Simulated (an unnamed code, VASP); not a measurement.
**SnS2 in two plane-wave programs**

Aim: how closely do two programs agree when they are given the same cell, functional and k mesh? The cell is taken from a series of runs on this material, whose earlier steps may have relaxed, scaled, displaced or heated it; both programs get it as it stands.

Main program and level: unnamed code; plane waves, with VASP 6.6.1 beside it; LDA.

## 1. Starting point

It takes space group P6_3mc (No. 186, hexagonal). The conventional cell has a = 3.635 Å, b = 3.635 Å, c = 11.432 Å, α = 90.00°, β = 90.00°, γ = 120.00°. Sn has 6 S at 2.56 Å nearest. S has 3 Sn at 2.56 Å nearest. Nearest to S lie 3 Sn at 2.56 Å. Farther neighbours and most contacts between anions are not listed.

## 2. VASP: zone-centre phonons, LDA

Second derivatives magnify differences that forces hide, and they need a tight electronic threshold.

Lines of VASP's logs that name or quote its potential files are left out.

The input, INCAR:

```
SYSTEM = SnS2
PREC = Accurate
ENCUT = 500
EDIFF = 1E-08
NELM = 120
ISMEAR = 0
SIGMA = 0.01
LREAL = .FALSE.
ALGO = Normal
GGA = PW92
NBANDS = 32
LORBIT = 11
LWAVE = .FALSE.
LCHARG = .FALSE.
ISIF = 2
IBRION = 8
LASPH = .TRUE.
GGA_COMPAT = .FALSE.
EFERMI = MIDGAP
KPAR = 2
```

The input, POSCAR:

```
SnS2
1.0
    3.6351180368      0.0000000000      0.0000000000
   -1.8175590184      3.1481045657      0.0000000000
    0.0000000000      0.0000000000     11.4320405004
Sn S
2 4
Direct
    0.3333333334      0.6666666668      0.6251056142
    0.6666666668      0.3333333334      0.1251056142
    0.6666666668      0.3333333334      0.7532159397
    0.3333333334      0.6666666668      0.2532159397
    0.0000000001      0.0000000001      0.9966804461
    0.0000000001      0.0000000001      0.4966804461
```

The input, KPOINTS:

```
Automatic mesh
0
Gamma
6 6 2
0 0 0
```

The projector-augmented-wave data sets are Sn_d and S (LDA family, release 64).

On the command line:

```bash
$ mpirun -np 2 vasp_std
```

Numbers of over 12 decimals in the logs are rounded to 6 here.

What it wrote:

```text
[banner, memory and clock lines left out]
running    2 mpi-ranks, on    1 nodes
 distrk:  each k-point on    1 cores,    2 groups
 distr:  one band on    1 cores,    1 groups

 POSCAR found type information on POSCAR SnS
 POSCAR found :  2 types and       6 ions
|                                                                             |
|               ----> ADVICE to this user running VASP <----                  |
|                                                                             |
|     You enforced a specific xc type in the INCAR file but a different       |
|     [... a line on the potential file left out ...]
|     I HOPE YOU KNOW WHAT YOU ARE DOING!                                     |
|                                                                             |

 LDA part: xc-table for (Slater(with rela. corr.)+PW92), standard interpolation
 POSCAR, INCAR and KPOINTS ok, starting setup
 FFT: planning ... GRIDC
 FFT: planning ... GRID_SOFT
 FFT: planning ... GRID
 WAVECAR not read
 entering main loop
       N       E                     dE             d eps       ncg     rms          rms(c)
DAV:   1     0.514916974623E+03    0.51492E+03   -0.23509E+04   944   0.197E+03
DAV:   2     0.483825756109E+02   -0.46653E+03   -0.45337E+03   928   0.541E+02
DAV:   3    -0.271997298987E+02   -0.75582E+02   -0.73493E+02  1112   0.178E+02
DAV:   4    -0.310246639355E+02   -0.38249E+01   -0.38053E+01  1080   0.439E+01
DAV:   5    -0.311697239149E+02   -0.14506E+00   -0.14500E+00  1320   0.859E+00    0.125E+01
DAV:   6    -0.302170742191E+02    0.95265E+00   -0.18904E+00  1264   0.127E+01    0.863E+00
DAV:   7    -0.301369071815E+02    0.80167E-01   -0.75901E-01  1256   0.472E+00    0.134E+00
DAV:   8    -0.301188612332E+02    0.18046E-01   -0.10977E-01  1248   0.276E+00    0.944E-01
DAV:   9    -0.301185377496E+02    0.32348E-03   -0.69772E-03  1144   0.456E-01    0.222E-01
DAV:  10    -0.301184781324E+02    0.59617E-04   -0.88097E-04  1328   0.271E-01    0.181E-01
DAV:  11    -0.301184628796E+02    0.15253E-04   -0.17214E-04  1104   0.727E-02    0.494E-02
DAV:  12    -0.301184618314E+02    0.10482E-05   -0.10362E-05  1248   0.217E-02    0.156E-02
DAV:  13    -0.301184615417E+02    0.28973E-06   -0.55217E-06  1288   0.206E-02    0.716E-03
DAV:  14    -0.301184614926E+02    0.49150E-07   -0.49960E-07  1176   0.546E-03    0.498E-03
DAV:  15    -0.301184614741E+02    0.18412E-07   -0.55341E-08  1008   0.158E-03    0.355E-03
DAV:  16    -0.301184614697E+02    0.44120E-08   -0.14175E-08   744   0.663E-04
   1 F= -.30118461E+02 E0= -.30118461E+02  d E =0.000000E+00
 Linear response reoptimize wavefunctions to high precision
DAV:   1    -0.301184614694E+02    0.37471E-09   -0.49987E-09   768   0.524E-04
DAV:   2    -0.301184614697E+02   -0.35652E-09   -0.10350E-09   696   0.251E-04
DAV:   3    -0.301184614697E+02    0.41837E-10   -0.31053E-10   712   0.138E-04
 Linear response DOF=           6
 Linear response progress:
  Degree of freedom:   1/  6
       N       E                     dE             d eps       ncg     rms          rms(c)
RMM:   1    -0.209972968111E+00   -0.20997E+00    0.10462E+00  3207   0.118E+01
RMM:   2    -0.215324840489E+00   -0.53519E-02   -0.16961E-02  4570   0.785E-01    0.969E-02
RMM:   3    -0.215282475515E+00    0.42365E-04   -0.13568E-03  5053   0.201E-01    0.559E-02
RMM:   4    -0.215019014121E+00    0.26346E-03   -0.10617E-04  5127   0.637E-02    0.184E-02
RMM:   5    -0.214971548462E+00    0.47466E-04   -0.15553E-05  5286   0.203E-02    0.628E-03
RMM:   6    -0.214978502809E+00   -0.69543E-05   -0.79783E-06  5471   0.772E-03    0.163E-03
RMM:   7    -0.214983433608E+00   -0.49308E-05   -0.54203E-06  5416   0.296E-03    0.632E-04
RMM:   8    -0.214985184067E+00   -0.17505E-05   -0.87574E-07  5627   0.139E-03    0.724E-05
RMM:   9    -0.214984725247E+00    0.45882E-06    0.26646E-07  5563   0.684E-04    0.464E-05
RMM:  10    -0.214984593334E+00    0.13191E-06   -0.35026E-07  5555   0.439E-04    0.233E-05
RMM:  11    -0.214984430343E+00    0.16299E-06    0.10092E-07  5671   0.308E-04    0.626E-06
RMM:  12    -0.214984400861E+00    0.29481E-07    0.43523E-08  5714   0.241E-04    0.742E-06
RMM:  13    -0.214984406777E+00   -0.59155E-08    0.52130E-08  5659   0.205E-04    0.414E-06
 first order change of Fermi-energy   0.64872E-05
 force on displaced ion       1 direction 1 :  -6.468  -0.000   0.000
 Linear response progress:
  Degree of freedom:   2/  6
       N       E                     dE             d eps       ncg     rms          rms(c)
RMM:   1    -0.236836278922E+00   -0.23684E+00    0.11398E+00  1150   0.124E+01
RMM:   2    -0.240883945179E+00   -0.40477E-02   -0.17827E-02  1590   0.773E-01    0.210E-01
RMM:   3    -0.239772724536E+00    0.11112E-02   -0.14144E-03  1725   0.238E-01    0.117E-01
[...]
RMM:   3    -0.100973731477E+00   -0.40116E-03   -0.55154E-04  5010   0.106E-01    0.564E-02
RMM:   4    -0.101329451410E+00   -0.35572E-03   -0.80892E-05  4974   0.497E-02    0.133E-02
RMM:   5    -0.101367098922E+00   -0.37648E-04   -0.20115E-06  5157   0.149E-02    0.714E-03
RMM:   6    -0.101345830863E+00    0.21268E-04   -0.70367E-07  5113   0.456E-03    0.262E-03
RMM:   7    -0.101360973053E+00   -0.15142E-04   -0.56755E-06  5048   0.183E-03    0.823E-04
[...]
RMM:  13    -0.101359404280E+00    0.59661E-08    0.10299E-07  5051   0.163E-04    0.701E-07
RMM:  14    -0.101359406924E+00   -0.26444E-08   -0.77338E-08  4443   0.162E-04    0.532E-07
 first order change of Fermi-energy  -0.42829E-04
 force on displaced ion       3 direction 1 :  -4.238  -0.001  -0.001
 Linear response progress:
  Degree of freedom:   4/  6
       N       E                     dE             d eps       ncg     rms          rms(c)
RMM:   1    -0.138240017740E+00   -0.13824E+00   -0.43917E-03  2011   0.160E+00
RMM:   2    -0.133385212867E+00    0.48548E-02   -0.41326E-03  1513   0.350E-01    0.179E-01
RMM:   3    -0.133295365689E+00    0.89847E-04   -0.66042E-04  1632   0.136E-01    0.753E-02
RMM:   4    -0.133321992056E+00   -0.26626E-04   -0.67172E-05  1744   0.654E-02    0.258E-02
RMM:   5    -0.133358598901E+00   -0.36607E-04   -0.54378E-05  1737   0.245E-02    0.844E-03
RMM:   6    -0.133348850991E+00    0.97479E-05    0.78094E-06  1737   0.788E-03    0.246E-03
RMM:   7    -0.133354158643E+00   -0.53077E-05   -0.74137E-06  1744   0.241E-03    0.746E-04
RMM:   8    -0.133356845055E+00   -0.26864E-05   -0.22416E-06  1724   0.964E-04    0.311E-04
RMM:   9    -0.133358312649E+00   -0.14676E-05    0.22702E-07  1776   0.515E-04    0.150E-04
RMM:  10    -0.133358232522E+00    0.80127E-07   -0.71588E-07  1861   0.307E-04    0.487E-05
RMM:  11    -0.133358294020E+00   -0.61498E-07   -0.13944E-06  1940   0.191E-04    0.268E-05
RMM:  12    -0.133358230547E+00    0.63473E-07    0.12787E-06  1918   0.158E-04    0.565E-06
RMM:  13    -0.133358265030E+00   -0.34483E-07    0.10937E-06  1969   0.148E-04    0.220E-06
RMM:  14    -0.133358260925E+00    0.41053E-08    0.11805E-06  1838   0.145E-04    0.797E-07
RMM:  15    -0.133358257675E+00    0.32496E-08    0.10920E-06  1644   0.144E-04    0.234E-07
RMM:  16    -0.133358250887E+00    0.67886E-08    0.12625E-06  1487   0.143E-04    0.385E-07
RMM:  17    -0.133358252622E+00   -0.17354E-08    0.11890E-06  1456   0.143E-04    0.173E-07
RMM:  18    -0.133358248567E+00    0.40551E-08    0.12432E-06  1453   0.143E-04    0.111E-07
RMM:  19    -0.133358248374E+00    0.19267E-09    0.12293E-06  1452   0.143E-04    0.181E-07
RMM:  20    -0.133358247125E+00    0.12495E-08    0.13261E-06  1446   0.143E-04    0.740E-08
 first order change of Fermi-energy  -0.40642E+00
 force on displaced ion       3 direction 3 :  -0.000   0.000 -10.212
 Linear response progress:
  Degree of freedom:   5/  6
       N       E                     dE             d eps       ncg     rms          rms(c)
RMM:   1    -0.101249529426E+00   -0.10125E+00    0.15702E-02  5572   0.152E+00
RMM:   2    -0.100618698104E+00    0.63083E-03   -0.30126E-03  4340   0.307E-01    0.126E-01
RMM:   3    -0.101018534301E+00   -0.39984E-03   -0.55448E-04  5027   0.105E-01    0.565E-02
RMM:   4    -0.101376274858E+00   -0.35774E-03   -0.80965E-05  4987   0.497E-02    0.134E-02
RMM:   5    -0.101414451305E+00   -0.38176E-04    0.66041E-07  5135   0.143E-02    0.684E-03
RMM:   6    -0.101395143938E+00    0.19307E-04    0.44951E-07  5120   0.476E-03    0.258E-03
RMM:   7    -0.101409108566E+00   -0.13965E-04   -0.27485E-06  5138   0.184E-03    0.671E-04
RMM:   8    -0.101408330148E+00    0.77842E-06    0.30023E-06  5488   0.772E-04    0.132E-04
RMM:   9    -0.101407967985E+00    0.36216E-06   -0.73112E-07  5460   0.352E-04    0.315E-05
RMM:  10    -0.101408038785E+00   -0.70799E-07   -0.70177E-07  5450   0.264E-04    0.673E-06
RMM:  11    -0.101408022900E+00    0.15885E-07   -0.71039E-07  5549   0.227E-04    0.471E-06
RMM:  12    -0.101408045069E+00   -0.22169E-07   -0.10892E-06  5240   0.215E-04    0.179E-06
RMM:  13    -0.101408046057E+00   -0.98807E-09   -0.99465E-07  4987   0.212E-04    0.807E-07
RMM:  14    -0.101408037616E+00    0.84414E-08   -0.10077E-06  4407   0.211E-04    0.691E-07
[...]
RMM:  42    -0.101408036940E+00    0.81937E-08   -0.95715E-07  4709   0.210E-04    0.173E-07
RMM:  43    -0.101408043970E+00   -0.70301E-08   -0.98787E-07  4709   0.210E-04    0.197E-07
RMM:  44    -0.101408044880E+00   -0.90965E-09   -0.10193E-06  4709   0.210E-04    0.300E-07
RMM:  45    -0.101408040468E+00    0.44122E-08   -0.92026E-07  4707   0.210E-04    0.219E-07
RMM:  46    -0.101408046246E+00   -0.57777E-08   -0.10715E-06  4707   0.210E-04    0.353E-07
RMM:  47    -0.101408041689E+00    0.45564E-08   -0.99711E-07  4703   0.210E-04    0.317E-07
RMM:  48    -0.101408036158E+00    0.55314E-08   -0.93382E-07  4708   0.210E-04    0.362E-07
RMM:  49    -0.101408045535E+00   -0.93775E-08   -0.10025E-06  4701   0.210E-04    0.339E-07
 first order change of Fermi-energy  -0.29856E-04
 force on displaced ion       5 direction 1 :  -3.908  -0.002   0.000
 Linear response progress:
  Degree of freedom:   6/  6
       N       E                     dE             d eps       ncg     rms          rms(c)
RMM:   1    -0.138061992630E+00   -0.13806E+00   -0.31614E-03  2007   0.158E+00
RMM:   2    -0.133389416356E+00    0.46726E-02   -0.41314E-03  1502   0.343E-01    0.178E-01
RMM:   3    -0.133295391707E+00    0.94025E-04   -0.76483E-04  1639   0.137E-01    0.735E-02
RMM:   4    -0.133318669417E+00   -0.23278E-04   -0.12112E-04  1739   0.631E-02    0.265E-02
RMM:   5    -0.133349624111E+00   -0.30955E-04   -0.40861E-05  1724   0.247E-02    0.849E-03
RMM:   6    -0.133340531086E+00    0.90930E-05    0.18542E-07  1733   0.798E-03    0.257E-03
RMM:   7    -0.133344152187E+00   -0.36211E-05    0.61837E-06  1746   0.257E-03    0.701E-04
RMM:   8    -0.133347033460E+00   -0.28813E-05    0.76468E-06  1768   0.110E-03    0.305E-04
RMM:   9    -0.133348151317E+00   -0.11179E-05    0.12342E-05  1784   0.596E-04    0.139E-04
RMM:  10    -0.133348112667E+00    0.38650E-07    0.12700E-05  1876   0.406E-04    0.500E-05
RMM:  11    -0.133348055029E+00    0.57638E-07    0.12864E-05  1895   0.295E-04    0.160E-05
RMM:  12    -0.133348125280E+00   -0.70252E-07    0.12114E-05  1892   0.264E-04    0.700E-06
RMM:  13    -0.133348133855E+00   -0.85748E-08    0.12426E-05  1965   0.252E-04    0.135E-06
RMM:  14    -0.133348131666E+00    0.21892E-08    0.12622E-05  1833   0.248E-04    0.505E-07
RMM:  15    -0.133348130605E+00    0.10609E-08    0.12514E-05  1640   0.247E-04    0.202E-07
RMM:  16    -0.133348134590E+00   -0.39846E-08    0.12414E-05  1451   0.246E-04    0.635E-08
 first order change of Fermi-energy   0.32315E+00
 force on displaced ion       5 direction 3 :  -0.000  -0.000 -10.053
 Linear response finished
```

[end of part 1 of 2]

[Lines on the potential files, build, host, timing and source positions are cut from VASP's logs without a mark.]

[Logs are printed without paths, hosts, clocks, repeated set-up lines and the standing remarks that a program may print on its own settings, such as how far it seeks lower states.]

[Hosts, paths, dates, database ids (printed as entryN), source tags and the programs' standing remarks are cut or masked in the printed files.]

[VASP runs that did not converge can be left out without a line of their own.]
